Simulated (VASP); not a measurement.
# CdPt (P4/mmm) in VASP: single point with PBEsol

Aim: the single point of CdPt with PBEsol.

Everything below comes from runs of VASP 6.6.1. Logs are shortened: lines on timing, memory, paths and dates and some standing lists are left out, and cuts for length are marked.

## 1. The cell of the first run

It takes space group P4/mmm (No. 123, tetragonal). The conventional cell has a = 2.985 Å, b = 2.985 Å, c = 3.846 Å, α = 90.00°, β = 90.00°, γ = 90.00°. Cd (site symmetry 4/mmm) has 8 Pt at 2.86 Å and 6 Cd at 2.99 to 3.85 Å within 3.9 Å. Within 3.9 Å of Pt (site symmetry 4/mmm) lie 8 Cd at 2.86 Å and 6 Pt at 2.99 to 3.85 Å.

## 2. Single point, PBEsol

INCAR

```
SYSTEM = CdPt
PREC = Accurate
ENCUT = 500
EDIFF = 1E-6
ISMEAR = 0
SIGMA = 0.1
LREAL = .False.
LASPH = .True.
NELM = 120
ALGO = Normal
ISIF = 2
LWAVE = .False.
LCHARG = .False.
GGA = PS
NBANDS = 18
GGA_COMPAT = .False.
```

KPOINTS

```
Automatic mesh
0
Gamma
  11 11 8
  0 0 0
```

POSCAR

```
CdPt
1.0
    2.9854558300      0.0000000000      0.0000000000
    0.0000000000      2.9854558300      0.0000000000
    0.0000000000      0.0000000000      3.8460527700
Cd Pt
1 1
Direct
    0.0000000000      0.0000000000      0.0000000000
    0.5000000017      0.5000000017      0.5000000013
```

Potentials or basis: VASP PAW PBE potentials, release 64 (Cd, Pt).

Command:

```
$ cat potpaw_PBE.64/Cd/POTCAR potpaw_PBE.64/Pt/POTCAR > POTCAR
$ mpirun -np 1 vasp_std > vasp.out
```

OUTCAR:

```text
SYSTEM = CdPt
   PREC = Accurate
   ENCUT = 500
   EDIFF = 1E-6
   ISMEAR = 0
   LREAL = .False.
   LASPH = .True.
   NELM = 120
   ISIF = 2
   GGA = PS

 ion  position               nearest neighbor table
   1  0.000  0.000  0.000-   2 2.86   2 2.86   2 2.86   2 2.86   2 2.86   2 2.86   2 2.86   2 2.86

   2  0.500  0.500  0.500-   1 2.86   1 2.86   1 2.86   1 2.86   1 2.86   1 2.86   1 2.86   1 2.86

  LATTYP: Found a simple tetragonal cell.
 ALAT       =     2.9854558300
 C/A-ratio  =     1.2882631628

  Lattice vectors:

 A1 = (   2.9854558300,   0.0000000000,   0.0000000000)
 A2 = (   0.0000000000,   2.9854558300,   0.0000000000)
 A3 = (   0.0000000000,   0.0000000000,   3.8460527700)

Analysis of symmetry for initial positions (statically):
=====================================================================
 Subroutine PRICEL returns:
 Original cell was already a primitive cell.

 Routine SETGRP: Setting up the symmetry group for a
 simple tetragonal supercell.

 Subroutine GETGRP returns: Found 16 space group operations
 (whereof 16 operations were pure point group operations)
 out of a pool of 16 trial point group operations.

The static configuration has the point symmetry D_4h.

Analysis of symmetry for dynamics (positions and initial velocities):
=====================================================================
 Subroutine PRICEL returns:
 Original cell was already a primitive cell.

 Routine SETGRP: Setting up the symmetry group for a
 simple tetragonal supercell.

 Subroutine GETGRP returns: Found 16 space group operations
 (whereof 16 operations were pure point group operations)
 out of a pool of 16 trial point group operations.

The dynamic configuration has the point symmetry D_4h.

 Subroutine INISYM returns: Found 16 space group operations
 (whereof 16 operations are pure point group operations),
 and found     1 'primitive' translations

----------------------------------------------------------------------------------------

                                     Primitive cell

  volume of cell :      34.2797

  direct lattice vectors                    reciprocal lattice vectors
     2.985455830  0.000000000  0.000000000     0.334957225  0.000000000  0.000000000
     0.000000000  2.985455830  0.000000000     0.000000000  0.334957225  0.000000000
     0.000000000  0.000000000  3.846052770     0.000000000  0.000000000  0.260006833

  length of vectors
     2.985455830  2.985455830  3.846052770     0.334957225  0.334957225  0.260006833

  position of ions in fractional coordinates (direct lattice)
     0.000000000  0.000000000  0.000000000
     0.500000002  0.500000002  0.500000001

  ion indices of the primitive-cell ions
   primitive index   ion index
                 1           1
                 2           2

----------------------------------------------------------------------------------------

 KPOINTS: Automatic mesh

Automatic generation of k-mesh.
 Grid dimensions read from file:
 generate k-points for:   11   11    8

 Generating k-lattice:

  Cartesian coordinates                     Fractional coordinates (reciprocal lattice)
     0.030450657  0.000000000  0.000000000     0.090909091  0.000000000  0.000000000
     0.000000000  0.030450657  0.000000000     0.000000000  0.090909091  0.000000000
     0.000000000  0.000000000  0.032500854     0.000000000  0.000000000  0.125000000

  Length of vectors
     0.030450657  0.030450657  0.032500854

  Shift w.r.t. Gamma in fractional coordinates (k-lattice)
     0.000000000  0.000000000  0.000000000

 Subroutine IBZKPT returns following result:
 ===========================================

 Found    105 irreducible k-points:

 Following reciprocal coordinates:
            Coordinates               Weight
  0.000000  0.000000  0.000000      1.000000
  0.090909  0.000000  0.000000      4.000000
  0.181818  0.000000  0.000000      4.000000
  0.272727  0.000000  0.000000      4.000000
  0.363636  0.000000  0.000000      4.000000
  0.454545  0.000000  0.000000      4.000000
[... 16 lines left out ...]
  0.090909  0.000000  0.125000      8.000000
  0.181818  0.000000  0.125000      8.000000
 [... further k-points ...]
   k-points           NKPTS =    105   k-points in BZ     NKDIM =    105   number of bands    NBANDS=     18
   number of dos      NEDOS =    301   number of ions     NIONS =      2
   total plane-waves  NPLWV =  16128
   dimension x,y,z NGX =    24 NGY =   24 NGZ =   28
   dimension x,y,z NGXF=    48 NGYF=   48 NGZF=   56
   ions per type =               1   1
   NGX,Y,Z   is equivalent  to a cutoff of  13.36, 13.36, 12.10 a.u.
   NGXF,Y,Z  is equivalent  to a cutoff of  26.73, 26.73, 24.21 a.u.
 SYSTEM =  CdPt
   PREC   = accura    normal or accurate (medium, high low for compatibility)
   ISTART =      0    job   : 0-new  1-cont  2-samecut
   ICHARG =      2    charge: 1-file 2-atom 10-const
   ISPIN  =      1    spin polarized calculation?
   LNONCOLLINEAR =      F non collinear calculations
   LSORBIT =      F    spin-orbit coupling
   LASPH  =      T    aspherical Exc in radial PAW
   ENCUT  =  500.0 eV  36.75 Ry    6.06 a.u.   5.44  5.44  7.01*2*pi/ulx,y,z
   NELM   =    120;   NELMIN=  2; NELMDL= -5     # of ELM steps
   EDIFF  = 0.1E-05   stopping-criterion for ELM
   LREAL  =      F    real-space projection
[... 7 lines left out ...]
   TEBEG  =    0.0;   TEEND  =   0.0 temperature during run
   PSTRESS=    0.0 pullay stress
   NELECT =      22.0000    total number of electrons
   NUPDOWN=      -1.0000    fix difference up-down
   EMIN   =  10.00;   EMAX   =-10.00  energy-range for DOS
   EFERMI =   0.00;   METHOD = LEGACY
   ISMEAR =     0;   SIGMA  =   0.10  broadening in eV -4-tet -1-fermi 0-gaus
   EFERMI_NEDOS =   21; number of points for ismear=-14 and -15
   IALGO  =     38    algorithm
   IMIX   =      4    mixing-type and parameters
     AMIX     =   0.40;   BMIX     =  1.00
     AMIX_MAG =   1.60;   BMIX_MAG =  1.00
  volume/ion in A,a.u.               =      17.14       115.67
  Fermi-wavevector in a.u.,A,eV,Ry     =   1.412115  2.668511 27.130971  1.994070
  Thomas-Fermi vector in A             =   2.533897
   LORBIT       =      0    0 simple, 1 ext, 2 COOP (PROOUT), +10 PAW based schemes
   GGA     = PS    functional components
   LHFCALC =     F    Hartree Fock is set to
   AEXX    =    0.0000 exact exchange contribution
   IVDW    =     0    specifies the selected vdW correction
   LEPSILON=     F    determine dielectric tensor
   LRPA    =     F    only Hartree local field effects (RPA)
 non-spin polarized calculation
 Gauss-broadening in eV      SIGMA  =   0.10
  energy-cutoff  :      500.00
  volume of cell :       34.28
 maximum number of plane-waves:       894
 NGX is ok and might be reduce to    24
   NGX = 11   NGY = 11   NGZ = 15

 number of electron      22.0000008 magnetization

 Free energy of the ion-electron system (eV)
  ---------------------------------------------------
  ext. energy  EPLUGINS =         0.00000000
  ---------------------------------------------------
  free energy    TOTEN  =        -8.77399779 eV

  energy without entropy =       -8.77079832  energy(sigma->0) =       -8.77239805

 E-fermi :   6.2711     XC(G=0): -12.6617

 val. band max:        6.2425133397   @ k =   0.1818   0.1818   0.3750
 cond. band min:       6.2912823941   @ k =   0.4545   0.0000   0.3750
 fundamental gap:      0.0487690544
 Fermi energy:         6.2711198205

 k-point     1 :       0.0000    0.0000    0.0000
  band No.  band energies     occupation
      1      -3.1730      2.00000
      2      -3.0363      2.00000
      3      -2.7794      2.00000
      4      -1.9136      2.00000
      5      -1.9136      2.00000
      6      -1.6043      2.00000
[... 10 lines left out ...]
     17      21.5962      0.00000
     18      22.0414      0.00000

 k-point     2 :       0.0909    0.0000    0.0000
  band No.  band energies     occupation
      1      -3.0320      2.00000
      2      -2.9532      2.00000
      3      -2.7243      2.00000
      4      -1.9540      2.00000
      5      -1.8984      2.00000
      6      -1.6380      2.00000
[... 10 lines left out ...]
     17      21.7339      0.00000
     18      22.9805      0.00000

 k-point     3 :       0.1818    0.0000    0.0000
  band No.  band energies     occupation
      1      -2.9060      2.00000
      2      -2.5653      2.00000
      3      -2.4431      2.00000
      4      -2.0603      2.00000
      5      -1.8571      2.00000
      6      -1.7275      2.00000
[... 10 lines left out ...]
     17      21.8225      0.00000
     18      23.2151      0.00000

 k-point     4 :       0.2727    0.0000    0.0000
  band No.  band energies     occupation
      1      -2.7919      2.00000
      2      -2.3239      2.00000
      3      -2.1957      2.00000
      4      -1.8419      2.00000
      5      -1.8020      2.00000
      6      -1.6120      2.00000
[... 375 lines left out ...]
      4      -1.9011      2.00000
      5      -1.9011      2.00000
      6      -1.5994      2.00000
[... 10 lines left out ...]
     17      21.4514      0.00000
     18      22.8526      0.00000

 k-point    23 :       0.0909    0.0000    0.1250
  band No.  band energies     occupation
      1      -2.9792      2.00000
      2      -2.8519      2.00000
      3      -2.6345      2.00000
      4      -1.9273      2.00000
      5      -1.8904      2.00000
      6      -1.6338      2.00000
[... 10 lines left out ...]
     17      22.0841      0.00000
     18      23.0677      0.00000

 k-point    24 :       0.1818    0.0000    0.1250
  band No.  band energies     occupation
      1      -2.8899      2.00000
      2      -2.5207      2.00000
      3      -2.4085      2.00000
      4      -1.9035      2.00000
      5      -1.8645      2.00000
      6      -1.7218      2.00000
[... 10 lines left out ...]
     17      22.0830      0.00000
     18      22.4855      0.00000

 [... further k-points ...]

------------------------ aborting loop because EDIFF is reached ----------------------------------------

  FORCE on cell =-STRESS in cart. coord.  units (eV):
  Direction    XX          YY          ZZ          XY          YZ          ZX
  --------------------------------------------------------------------------------------
  -------------------------------------------------------------------------------------
  Total       -0.8451230     -0.8451230     -0.7221177      0.0000000      0.0000000      0.0000000
  in kB      -39.4997130    -39.4997130    -33.7506424      0.0000000      0.0000000      0.0000000
  external PRESSURE =     -37.5833562 kB  Pullay stress =       0.0000000 kB

 VOLUME and BASIS-vectors are now :
 -----------------------------------------------------------------------------
  energy-cutoff  :      500.00
  volume of cell :       34.28
      direct lattice vectors                 reciprocal lattice vectors
     2.985455830  0.000000000  0.000000000     0.334957225  0.000000000  0.000000000
     0.000000000  2.985455830  0.000000000     0.000000000  0.334957225  0.000000000
     0.000000000  0.000000000  3.846052770     0.000000000  0.000000000  0.260006833

 POSITION                                       TOTAL-FORCE (eV/Angst)
 -----------------------------------------------------------------------------------
      0.00000      0.00000      0.00000         0.000000      0.000000      0.000000
      1.49273      1.49273      1.92303         0.000000      0.000000      0.000000
 -----------------------------------------------------------------------------------
    total drift:                               -0.000001     -0.000001     -0.000001

  FREE ENERGIE OF THE ION-ELECTRON SYSTEM (eV)
  ---------------------------------------------------
  free  energy   TOTEN  =        -8.7739977906 eV

  energy  without entropy=       -8.7707983155  energy(sigma->0) =       -8.77239805
```

Wall time 24 s (1 thread of Intel Xeon (Emerald Rapids), shared host); peak memory 0.19 GiB.

What came out:

```
Free energy            : -8.7740 eV
Pressure               : -3.8 GPa
Band gap on the k mesh : zero (bands 11 and 12 overlap by 5.12 eV)
```

Caveat: the cell stands under tension; the PAW data sets were made with another functional, which shifts forces and pressure a little; spin-orbit coupling is left out, which moves the levels of the heavy elements.

The gap in the log of VASP goes by the Fermi energy; the results here count the filled bands.